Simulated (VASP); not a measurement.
# NaF (Villiaumite): cell size against the level of theory

How close do the usual functionals, with and without dispersion, come to the cell of NaF (Villiaumite)? The levels: LDA, PBEsol, PBE, r2SCAN, PBE + D3(BJ), r2SCAN + rVV10, PBE + D4 and SCAN. LASPH is on for some levels and off for others; the table marks which. The start is a cell from a database of measured crystal structures.

Calculated with VASP 6.6.1; LDA; plane waves and PAW (Na_pv, F), in the first sound run; inputs show where later runs differ.

The database entry behind the starting cell differs from later determinations by our own check (0.1 to 0.3 % short, probably kX units), so it need not match the best structure at ambient conditions.

## Step 1: Set-up

Before any relaxation, the start is as follows. It takes space group Fm-3m (No. 225, cubic). Conventional cell: a = 4.620 Å, b = 4.620 Å, c = 4.620 Å, α = 90.00°, β = 90.00°, γ = 90.00°. Nearest to Na lie 6 F at 2.31 Å. Nearest to F lie 6 Na at 2.31 Å. Farther neighbours and most contacts between anions are not listed.

## Step 2: Relaxation with LDA

Properties are meant for the cell that this level of theory prefers, so cell and atoms are relaxed first (ISIF = 3) until forces and stress are small; EDIFFG sets the threshold. LDA, the lowest rung, knows the local density alone.

Contents of INCAR:

```
SYSTEM = NaF
PREC = Accurate
ENCUT = 560
EDIFF = 1E-06
NELM = 100
ISMEAR = -1
SIGMA = 0.05
LREAL = .FALSE.
ALGO = Normal
GGA = CA
NBANDS = 13
LORBIT = 11
LWAVE = .FALSE.
LCHARG = .FALSE.
KPAR = 2
IBRION = 2
NSW = 60
ISIF = 3
EDIFFG = -0.01
```

Contents of POSCAR:

```
NaF
1.0
    0.0000000000      2.3100000000      2.3100000000
    2.3100000000      0.0000000000      2.3100000000
    2.3100000000      2.3100000000      0.0000000000
Na F
1 1
Direct
    0.0000000000      0.0000000000      0.0000000000
    0.5000000000      0.5000000000      0.5000000000
```

Contents of KPOINTS:

```
Automatic mesh
0
Gamma
10 10 10
0 0 0
```

PAW data sets: Na_pv and F (PBE family, release 64).

The run is started by

```console
> mpirun -np 2 vasp_std
```

What it wrote:

```text
[banner, memory and clock lines left out]
running    2 mpi-ranks, on    1 nodes
 distrk:  each k-point on    1 cores,    2 groups
 distr:  one band on    1 cores,    1 groups

 POSCAR found type information on POSCAR NaF
 POSCAR found :  2 types and       2 ions
|                                                                             |
|               ----> ADVICE to this user running VASP <----                  |
|                                                                             |
|     You enforced a specific xc type in the INCAR file but a different       |
|     [... a line on the potential file left out ...]
|     I HOPE YOU KNOW WHAT YOU ARE DOING!                                     |
|                                                                             |

 LDA part: xc-table for (Slater(with rela. corr.)+CA(PZ))
 , standard interpolation
 POSCAR, INCAR and KPOINTS ok, starting setup
 FFT: planning ... GRIDC
 FFT: planning ... GRID_SOFT
 FFT: planning ... GRID
 WAVECAR not read
 entering main loop
       N       E                     dE             d eps       ncg     rms          rms(c)
DAV:   1     0.114070182416E+03    0.11407E+03   -0.81948E+03  1232   0.138E+03
DAV:   2    -0.409124789520E+01   -0.11816E+03   -0.10875E+03  1322   0.371E+02
DAV:   3    -0.100660328910E+02   -0.59748E+01   -0.59601E+01  1527   0.772E+01
DAV:   4    -0.101157385242E+02   -0.49706E-01   -0.49704E-01  1322   0.755E+00
DAV:   5    -0.101162501713E+02   -0.51165E-03   -0.51165E-03  1517   0.766E-01    0.464E+00
DAV:   6    -0.940667720049E+01    0.70957E+00   -0.26020E+00  1437   0.165E+01    0.182E+00
DAV:   7    -0.937756992037E+01    0.29107E-01   -0.33020E-02  1242   0.237E+00    0.977E-01
DAV:   8    -0.936257927441E+01    0.14991E-01   -0.22460E-02  1302   0.399E+00    0.130E-01
DAV:   9    -0.936259573140E+01   -0.16457E-04   -0.18574E-03  1532   0.638E-01    0.609E-02
DAV:  10    -0.936260602526E+01   -0.10294E-04   -0.40456E-04  1302   0.178E-01    0.372E-02
DAV:  11    -0.936259097274E+01    0.15053E-04   -0.61474E-05  1377   0.953E-02    0.181E-03
DAV:  12    -0.936259112461E+01   -0.15187E-06   -0.25824E-06  1141   0.168E-02
   1 F= -.93625911E+01 E0= -.93625911E+01  d E =-.936259E+01
 curvature:   0.00 expect dE= 0.000E+00 dE for cont linesearch  0.000E+00
 trial: gam= 0.00000 g(F)=  0.724E-59 g(S)=  0.261E-01 ort = 0.000E+00 (trialstep = 0.100E+01)
 search vector abs. value=  0.261E-01
 bond charge predicted
       N       E                     dE             d eps       ncg     rms          rms(c)
DAV:   1    -0.963985034676E+01   -0.27726E+00   -0.43580E+00  1472   0.316E+01    0.401E+00
DAV:   2    -0.940642027164E+01    0.23343E+00   -0.85592E-01  1472   0.933E+00    0.109E+00
DAV:   3    -0.938916873753E+01    0.17252E-01   -0.40495E-02  1387   0.420E+00    0.565E-01
DAV:   4    -0.938212715612E+01    0.70416E-02   -0.51526E-03  1474   0.240E+00    0.107E-01
DAV:   5    -0.938176389253E+01    0.36326E-03   -0.87454E-04  1493   0.446E-01    0.266E-02
DAV:   6    -0.938169716927E+01    0.66723E-04   -0.12234E-04  1447   0.200E-01    0.100E-02
DAV:   7    -0.938169625963E+01    0.90965E-06   -0.56514E-06  1413   0.326E-02
   2 F= -.93816963E+01 E0= -.93816963E+01  d E =-.191051E-01
[...]
3 F= -.93857220E+01 E0= -.93857220E+01  d E =-.231309E-01
 curvature:  -0.79 expect dE=-0.271E-03 dE for cont linesearch -0.271E-03
 ZBRENT: extrapolating
 opt :   1.7181  next Energy=    -9.386016 (dE=-0.234E-01)
 bond charge predicted
       N       E                     dE             d eps       ncg     rms          rms(c)
DAV:   1    -0.939621595303E+01   -0.10494E-01   -0.17372E-01  1462   0.649E+00    0.791E-01
DAV:   2    -0.938704495996E+01    0.91710E-02   -0.32224E-02  1482   0.183E+00    0.215E-01
DAV:   3    -0.938637359180E+01    0.67137E-03   -0.14660E-03  1392   0.844E-01    0.110E-01
DAV:   4    -0.938609871181E+01    0.27488E-03   -0.18393E-04  1469   0.468E-01    0.195E-02
DAV:   5    -0.938608503418E+01    0.13678E-04   -0.31546E-05  1459   0.859E-02    0.482E-03
DAV:   6    -0.938608257696E+01    0.24572E-05   -0.42361E-06  1082   0.366E-02    0.198E-03
DAV:   7    -0.938608251194E+01    0.65014E-07   -0.18273E-07   611   0.598E-03
   4 F= -.93860825E+01 E0= -.93860825E+01  d E =-.234914E-01
 curvature:  -0.86 expect dE=-0.148E-07 dE for cont linesearch -0.148E-07
 trial: gam= 0.00000 g(F)=  0.592E-58 g(S)=  0.172E-07 ort =-0.212E-04 (trialstep = 0.114E+01)
 search vector abs. value=  0.173E-07
 reached required accuracy - stopping structural energy minimisation
```

Elapsed: 13 s, on 2 MPI ranks of Intel Xeon 6975P-C (Granite Rapids), shared host; peak memory 0.26 GiB.

The logs omit lines about the potential files and the build; timing stands in the text.

From OUTCAR (step 2):

```text
ion  position               nearest neighbor table
   1  0.000  0.000  0.000-   2 2.31   2 2.31   2 2.31   2 2.31   2 2.31   2 2.31
   2  0.500  0.500  0.500-   1 2.31   1 2.31   1 2.31   1 2.31   1 2.31   1 2.31

  LATTYP: Found a face centered cubic cell.
 ALAT       =     4.6200000000

 Subroutine GETGRP returns: Found 48 space group operations
 (whereof 48 operations were pure point group operations)

The static configuration has the point symmetry O_h .

 Found     47 irreducible k-points:

   k-points           NKPTS =     47   k-points in BZ     NKDIM =     47   number of bands    NBANDS=     13

   dimension x,y,z NGX =    28 NGY =   28 NGZ =   28
   dimension x,y,z NGXF=    56 NGYF=   56 NGZF=   56

   ENCUT  =  560.0 eV  41.16 Ry    6.42 a.u.   6.30  6.30  6.30*2*pi/ulx,y,z

   NELECT =      14.0000    total number of electrons

 k-points in reciprocal lattice and weights: Automatic mesh
   0.00000000  0.00000000  0.00000000       0.001
   0.10000000  0.00000000  0.00000000       0.008
   0.20000000  0.00000000  0.00000000       0.008
   0.30000000  0.00000000  0.00000000       0.008
   0.40000000  0.00000000  0.00000000       0.008
   0.50000000  0.00000000  0.00000000       0.004
   0.10000000  0.10000000  0.00000000       0.006
   0.20000000  0.10000000  0.00000000       0.024
   0.30000000  0.10000000  0.00000000       0.024
[...]
-0.30000000  0.40000000  0.20000000       0.024
  -0.30000000  0.50000000  0.20000000       0.012

 average (electrostatic) potential at core
       1 -45.8570       2 -77.0097

 E-fermi :  -1.0930

 k-point     1 :       0.0000    0.0000    0.0000
  band No.  band energies     occupation
    ...
      3     -20.5997      2.00000
      4     -20.5997      2.00000
      5      -2.1415      2.00000
      6      -2.1415      2.00000
      7      -2.1415      2.00000
      8       4.2905      0.00000
      9      17.0128      0.00000
     10      17.0128      0.00000
     11      17.0128      0.00000
     12      19.9802      0.00000
    ...

 k-point     2 :       0.1000    0.0000    0.0000
  band No.  band energies     occupation
    ...
      3     -20.6013      2.00000
      4     -20.4381      2.00000
      5      -2.3740      2.00000
      6      -2.1723      2.00000
      7      -2.1723      2.00000
      8       4.6764      0.00000
      9      15.6825      0.00000
     10      17.1920      0.00000
     11      17.1920      0.00000
     12      21.5445      0.00000
    ...

 k-point     3 :       0.2000    0.0000    0.0000
  band No.  band energies     occupation
    ...
      3     -20.6053      2.00000
      4     -20.1705      2.00000
      5      -2.9050      2.00000
      6      -2.2517      2.00000
      7      -2.2517      2.00000
      8       5.6523      0.00000
      9      13.8998      0.00000
     10      17.6519      0.00000
     11      17.6519      0.00000
     12      21.3845      0.00000
    ...

  Total        0.0004873      0.0004873      0.0004873      0.0000000      0.0000000      0.0000000
  in kB        0.0341560      0.0341560      0.0341560      0.0000000      0.0000000      0.0000000
  external PRESSURE =       0.0341560 kB  Pullay stress =       0.0000000 kB

  energy-cutoff  :      560.00
  volume of cell :       22.86
      direct lattice vectors                 reciprocal lattice vectors
     0.000000000  2.252488934  2.252488934    -0.221976673  0.221976673  0.221976673
     2.252488934 -0.000000000  2.252488934     0.221976673 -0.221976673  0.221976673
     2.252488934  2.252488934  0.000000000     0.221976673  0.221976673 -0.221976673

 POSITION                                       TOTAL-FORCE (eV/Angst)
 -----------------------------------------------------------------------------------
      2.25249      2.25249      4.50498        -0.000000      0.000000      0.000000
      2.25249      2.25249      2.25249         0.000000     -0.000000     -0.000000
 -----------------------------------------------------------------------------------
    total drift:                                0.000000      0.000000      0.000000

  FREE ENERGIE OF THE ION-ELECTRON SYSTEM (eV)
  ---------------------------------------------------
  free  energy   TOTEN  =        -9.3860825119 eV

  energy  without entropy=       -9.3860825119  energy(sigma->0) =       -9.38608251

 reached required accuracy - stopping structural energy minimisation

 total charge
# of ion       s       p       d       tot
------------------------------------------
    1        0.061   6.008   0.000   6.069
    2        1.715   4.368   0.000   6.083
--------------------------------------------------
tot          1.776  10.376   0.000  12.152

[... 3 further parts left out ...]
```

The gap is read on the k-mesh alone, so it is an upper bound where the band edges lie off the mesh. The PAW data sets were made with PBE, though LDA sets exist; this is a small mismatch. The run keeps the 48 symmetry operations of its start, so it cannot find a distortion of lower symmetry.

Relaxation path:

```
step  energy less that of the first step (eV)  largest force (eV/Å)  pressure (GPa)  volume (Å³)
   1                                   0.0000                0.0000           -3.90        24.65
   2                                  -0.0191                0.0000           -1.70        23.60
   3                                  -0.0231                0.0000           -0.48        23.06
   4                                  -0.0235                0.0000            0.00        22.86
```

```
conventional cell, symmetrised  before  after  change
                         a (Å)   4.620  4.505  -2.5 %
                         b (Å)   4.620  4.505  -2.5 %
                         c (Å)   4.620  4.505  -2.5 %
              volume (Å³/atom)   12.33  11.43  -7.3 %
```

Final coordinates:

```
Na F
1.0
     0.00000    2.25249    2.25249
     2.25249    0.00000    2.25249
     2.25249    2.25249    0.00000
Na F
1 1
Direct
  0.00000 0.00000 0.00000
  0.50000 0.50000 0.50000
```

Numbers from this step:

```yaml
electrons: 14
bands: 13
irreducible_k_points: 47
symmetry_operations: 48
free_energy_toten: -9.386 eV
fermi_energy: -1.093 eV
pressure: 0.003416 GPa
metallic: no
valence_top_at_k: 0, 0, 0
conduction_bottom_at_k: 0, 0, 0
least_direct_gap_at_k: 0, 0, 0
scf_cycles_over_all_ionic_steps: 33
gap_on_the_k_mesh: 6.432 eV
least_direct_gap_on_the_k_mesh: 6.432 eV
```

It ends with forces that vanish by symmetry and a pressure of 0.00 GPa. The volume lies -7.3 % from that of the database's start, which holds the thermal and zero-point expansion of its experiment. LDA is known to overbind. The conventional cell has a = 4.505 Å.

## Step 3: Relaxation with PBEsol

This step: PBEsol; plane waves and PAW (Na_pv, F) (VASP 6.6.1).

PBEsol restores the gradient expansion of exchange and is tuned for the cells of solids.

Changes to INCAR since step 2:

```diff
@@ -9,3 +9,3 @@
 ALGO = Normal
-GGA = CA
+GGA = PS
 NBANDS = 13
```

POSCAR is that of step 2.

KPOINTS is that of step 2.

The run is started by

```console
> mpirun -np 2 vasp_std
```

What it wrote:

```text
[banner, memory and clock lines left out]
running    2 mpi-ranks, on    1 nodes
 distrk:  each k-point on    1 cores,    2 groups
 distr:  one band on    1 cores,    1 groups

 POSCAR found type information on POSCAR NaF
 POSCAR found :  2 types and       2 ions
 [... a notice as in an earlier step ...]

 LDA part: xc-table for (Slater+PW92), standard interpolation
 POSCAR, INCAR and KPOINTS ok, starting setup
 FFT: planning ... GRIDC
 FFT: planning ... GRID_SOFT
 FFT: planning ... GRID
 WAVECAR not read
 entering main loop
       N       E                     dE             d eps       ncg     rms          rms(c)
DAV:   1     0.115059861033E+03    0.11506E+03   -0.82199E+03  1237   0.138E+03
DAV:   2    -0.353167672730E+01   -0.11859E+03   -0.10923E+03  1317   0.373E+02
DAV:   3    -0.948691871890E+01   -0.59552E+01   -0.59412E+01  1517   0.771E+01
DAV:   4    -0.953688295819E+01   -0.49964E-01   -0.49962E-01  1342   0.760E+00
DAV:   5    -0.953740919321E+01   -0.52624E-03   -0.52623E-03  1497   0.777E-01    0.491E+00
DAV:   6    -0.878458515480E+01    0.75282E+00   -0.27571E+00  1442   0.157E+01    0.181E+00
DAV:   7    -0.876981808922E+01    0.14767E-01   -0.28111E-02  1232   0.222E+00    0.102E+00
DAV:   8    -0.876854108449E+01    0.12770E-02   -0.25456E-02  1242   0.368E+00    0.144E-01
DAV:   9    -0.876906453303E+01   -0.52345E-03   -0.42228E-03  1472   0.665E-01    0.111E-01
DAV:  10    -0.876894828425E+01    0.11625E-03   -0.90750E-04  1292   0.366E-01    0.132E-02
DAV:  11    -0.876895089862E+01   -0.26144E-05   -0.41873E-05  1322   0.146E-01    0.606E-03
DAV:  12    -0.876895115802E+01   -0.25940E-06   -0.52059E-06  1441   0.341E-02
   1 F= -.87689512E+01 E0= -.87689512E+01  d E =-.876895E+01
 curvature:   0.00 expect dE= 0.000E+00 dE for cont linesearch  0.000E+00
 trial: gam= 0.00000 g(F)=  0.690E-59 g(S)=  0.111E-03 ort = 0.000E+00 (trialstep = 0.100E+01)
 search vector abs. value=  0.111E-03
 bond charge predicted
       N       E                     dE             d eps       ncg     rms          rms(c)
DAV:   1    -0.877010451309E+01   -0.11536E-02   -0.18516E-02  1482   0.208E+00    0.256E-01
DAV:   2    -0.876915001305E+01    0.95450E-03   -0.34166E-03  1507   0.593E-01    0.689E-02
DAV:   3    -0.876908542996E+01    0.64583E-04   -0.15052E-04  1392   0.259E-01    0.352E-02
DAV:   4    -0.876905737922E+01    0.28051E-04   -0.19713E-05  1492   0.153E-01    0.621E-03
DAV:   5    -0.876905589042E+01    0.14888E-05   -0.33052E-06  1024   0.271E-02    0.153E-03
DAV:   6    -0.876905553375E+01    0.35667E-06   -0.43085E-07   641   0.119E-02
   2 F= -.87690555E+01 E0= -.87690555E+01  d E =-.104376E-03
 trial-energy change:   -0.000104  1 .order   -0.000087   -0.000111   -0.000064
 step:   1.3448(harm=  2.3674)  dis= 0.00000  next Energy=    -8.769067 (dE=-0.116E-03)
 bond charge predicted
       N       E                     dE             d eps       ncg     rms          rms(c)
DAV:   1    -0.876920088377E+01   -0.14499E-03   -0.21817E-03  1477   0.715E-01    0.877E-02
DAV:   2    -0.876908915773E+01    0.11173E-03   -0.40111E-04  1502   0.203E-01    0.237E-02
DAV:   3    -0.876908132415E+01    0.78336E-05   -0.17657E-05  1387   0.893E-02    0.121E-02
DAV:   4    -0.876907763599E+01    0.36882E-05   -0.22765E-06  1080   0.527E-02    0.209E-03
DAV:   5    -0.876907740720E+01    0.22879E-06   -0.40157E-07   616   0.101E-02
   3 F= -.87690774E+01 E0= -.87690774E+01  d E =-.126249E-03
 curvature:  -0.52 expect dE=-0.712E-05 dE for cont linesearch -0.712E-05
 trial: gam=-0.22789 g(F)=  0.262E-59 g(S)=  0.136E-04 ort = 0.388E-04 (trialstep = 0.107E+01)
 search vector abs. value=  0.168E-05
 reached required accuracy - stopping structural energy minimisation
```

Elapsed: 11 s, on 2 MPI ranks; peak memory 0.3 GiB.

Parts of OUTCAR (step 3):

```text
The static configuration has the point symmetry O_h .

 Found     47 irreducible k-points:

   NELECT =      14.0000    total number of electrons

 E-fermi :  -1.0989

 k-point     1 :       0.0000    0.0000    0.0000
  band No.  band energies     occupation
    ...
      3     -20.9076      2.00000
      4     -20.9076      2.00000
      5      -2.1541      2.00000
      6      -2.1541      2.00000
      7      -2.1541      2.00000
      8       4.0344      0.00000
      9      16.7264      0.00000
     10      16.7264      0.00000
     11      16.7264      0.00000
     12      19.4206      0.00000
    ...

 k-point     2 :       0.1000    0.0000    0.0000
  band No.  band energies     occupation
    ...
      3     -20.9088      2.00000
      4     -20.7613      2.00000
      5      -2.3575      2.00000
      6      -2.1797      2.00000
      7      -2.1797      2.00000
      8       4.3968      0.00000
      9      15.4041      0.00000
     10      16.8840      0.00000
     11      16.8840      0.00000
     12      20.9055      0.00000
    ...

  Total        0.0137316      0.0137316      0.0137316      0.0000000      0.0000000      0.0000000
  in kB        0.8890267      0.8890267      0.8890267      0.0000000      0.0000000      0.0000000
  external PRESSURE =       0.8890267 kB  Pullay stress =       0.0000000 kB

  energy-cutoff  :      560.00
  volume of cell :       24.75
      direct lattice vectors                 reciprocal lattice vectors
     0.000000000  2.312928978  2.312928978    -0.216176115  0.216176115  0.216176115
     2.312928978  0.000000000  2.312928978     0.216176115 -0.216176115  0.216176115
     2.312928978  2.312928978 -0.000000000     0.216176115  0.216176115 -0.216176115

 POSITION                                       TOTAL-FORCE (eV/Angst)
 -----------------------------------------------------------------------------------
      0.00000      0.00000      0.00000         0.000000      0.000000      0.000000
      2.31293      2.31293      2.31293        -0.000000     -0.000000     -0.000000
 -----------------------------------------------------------------------------------
    total drift:                                0.000000      0.000000      0.000000

  FREE ENERGIE OF THE ION-ELECTRON SYSTEM (eV)
  ---------------------------------------------------
  free  energy   TOTEN  =        -8.7690774072 eV

  energy  without entropy=       -8.7690774071  energy(sigma->0) =       -8.76907741

 total charge
# of ion       s       p       d       tot
------------------------------------------
    1        0.051   5.997   0.000   6.048
    2        1.723   4.370   0.000   6.093
--------------------------------------------------
tot          1.774  10.367   0.000  12.141

[... 8 parts as in an earlier step ...]

[... 5 further parts left out ...]
```

CONTCAR:

```
NaF
   1.00000000000000
     0.0000000000000000    2.3129289783162816    2.3129289783162816
     2.3129289783162816    0.0000000000000000    2.3129289783162816
     2.3129289783162816    2.3129289783162816   -0.0000000000000000
  Na              F
     1     1
Direct
     0.0000000000000000    0.0000000000000000    0.0000000000000000
     0.5000000000000000    0.5000000000000000    0.5000000000000000
```

The PAW data sets were made with PBE, which is usual practice but a small mismatch for other functionals.

Step by step:

```
step  energy less that of the first step (eV)  largest force (eV/Å)  pressure (GPa)  volume (Å³)
   1                                   0.0000                0.0000            0.25        24.65
   2                                  -0.0001                0.0000            0.15        24.72
   3                                  -0.0001                0.0000            0.09        24.75
```

```
conventional cell, symmetrised  before  after  change
                         a (Å)   4.620  4.626  +0.1 %
                         b (Å)   4.620  4.626  +0.1 %
                         c (Å)   4.620  4.626  +0.1 %
              volume (Å³/atom)   12.33  12.37  +0.4 %
```

The relaxed structure:

```
Na F
1.0
     0.00000    2.31293    2.31293
     2.31293    0.00000    2.31293
     2.31293    2.31293    0.00000
Na F
1 1
Direct
  0.00000 0.00000 0.00000
  0.50000 0.50000 0.50000
```

This step gave:

```yaml
free_energy_toten: -8.769 eV
fermi_energy: -1.099 eV
pressure: 0.08890 GPa
scf_cycles_over_all_ionic_steps: 23
gap_on_the_k_mesh: 6.188 eV
least_direct_gap_on_the_k_mesh: 6.188 eV
```

It ends at 12.37 Å³/atom, +0.4 % from the start, with 0.09 GPa left. The conventional cell has a = 4.626 Å.

(Continued in part 2 of 3.)

[Lines on the potential files, build, host, timing and source positions are cut from VASP's logs without a mark.]

[Logs are printed without paths, hosts, clocks, repeated set-up lines and the standing remarks that a program may print on its own settings, such as how far it seeks lower states.]

[Hosts, paths, dates, database ids (printed as entryN), source tags and the programs' standing remarks are cut or masked in the printed files.]

[A measured line is paired with the nearest computed mode of its activity, which favours agreement.]

[In band tables of VASP the shares of atoms and orbitals are scaled to a sum of 1 inside the atoms' spheres.]
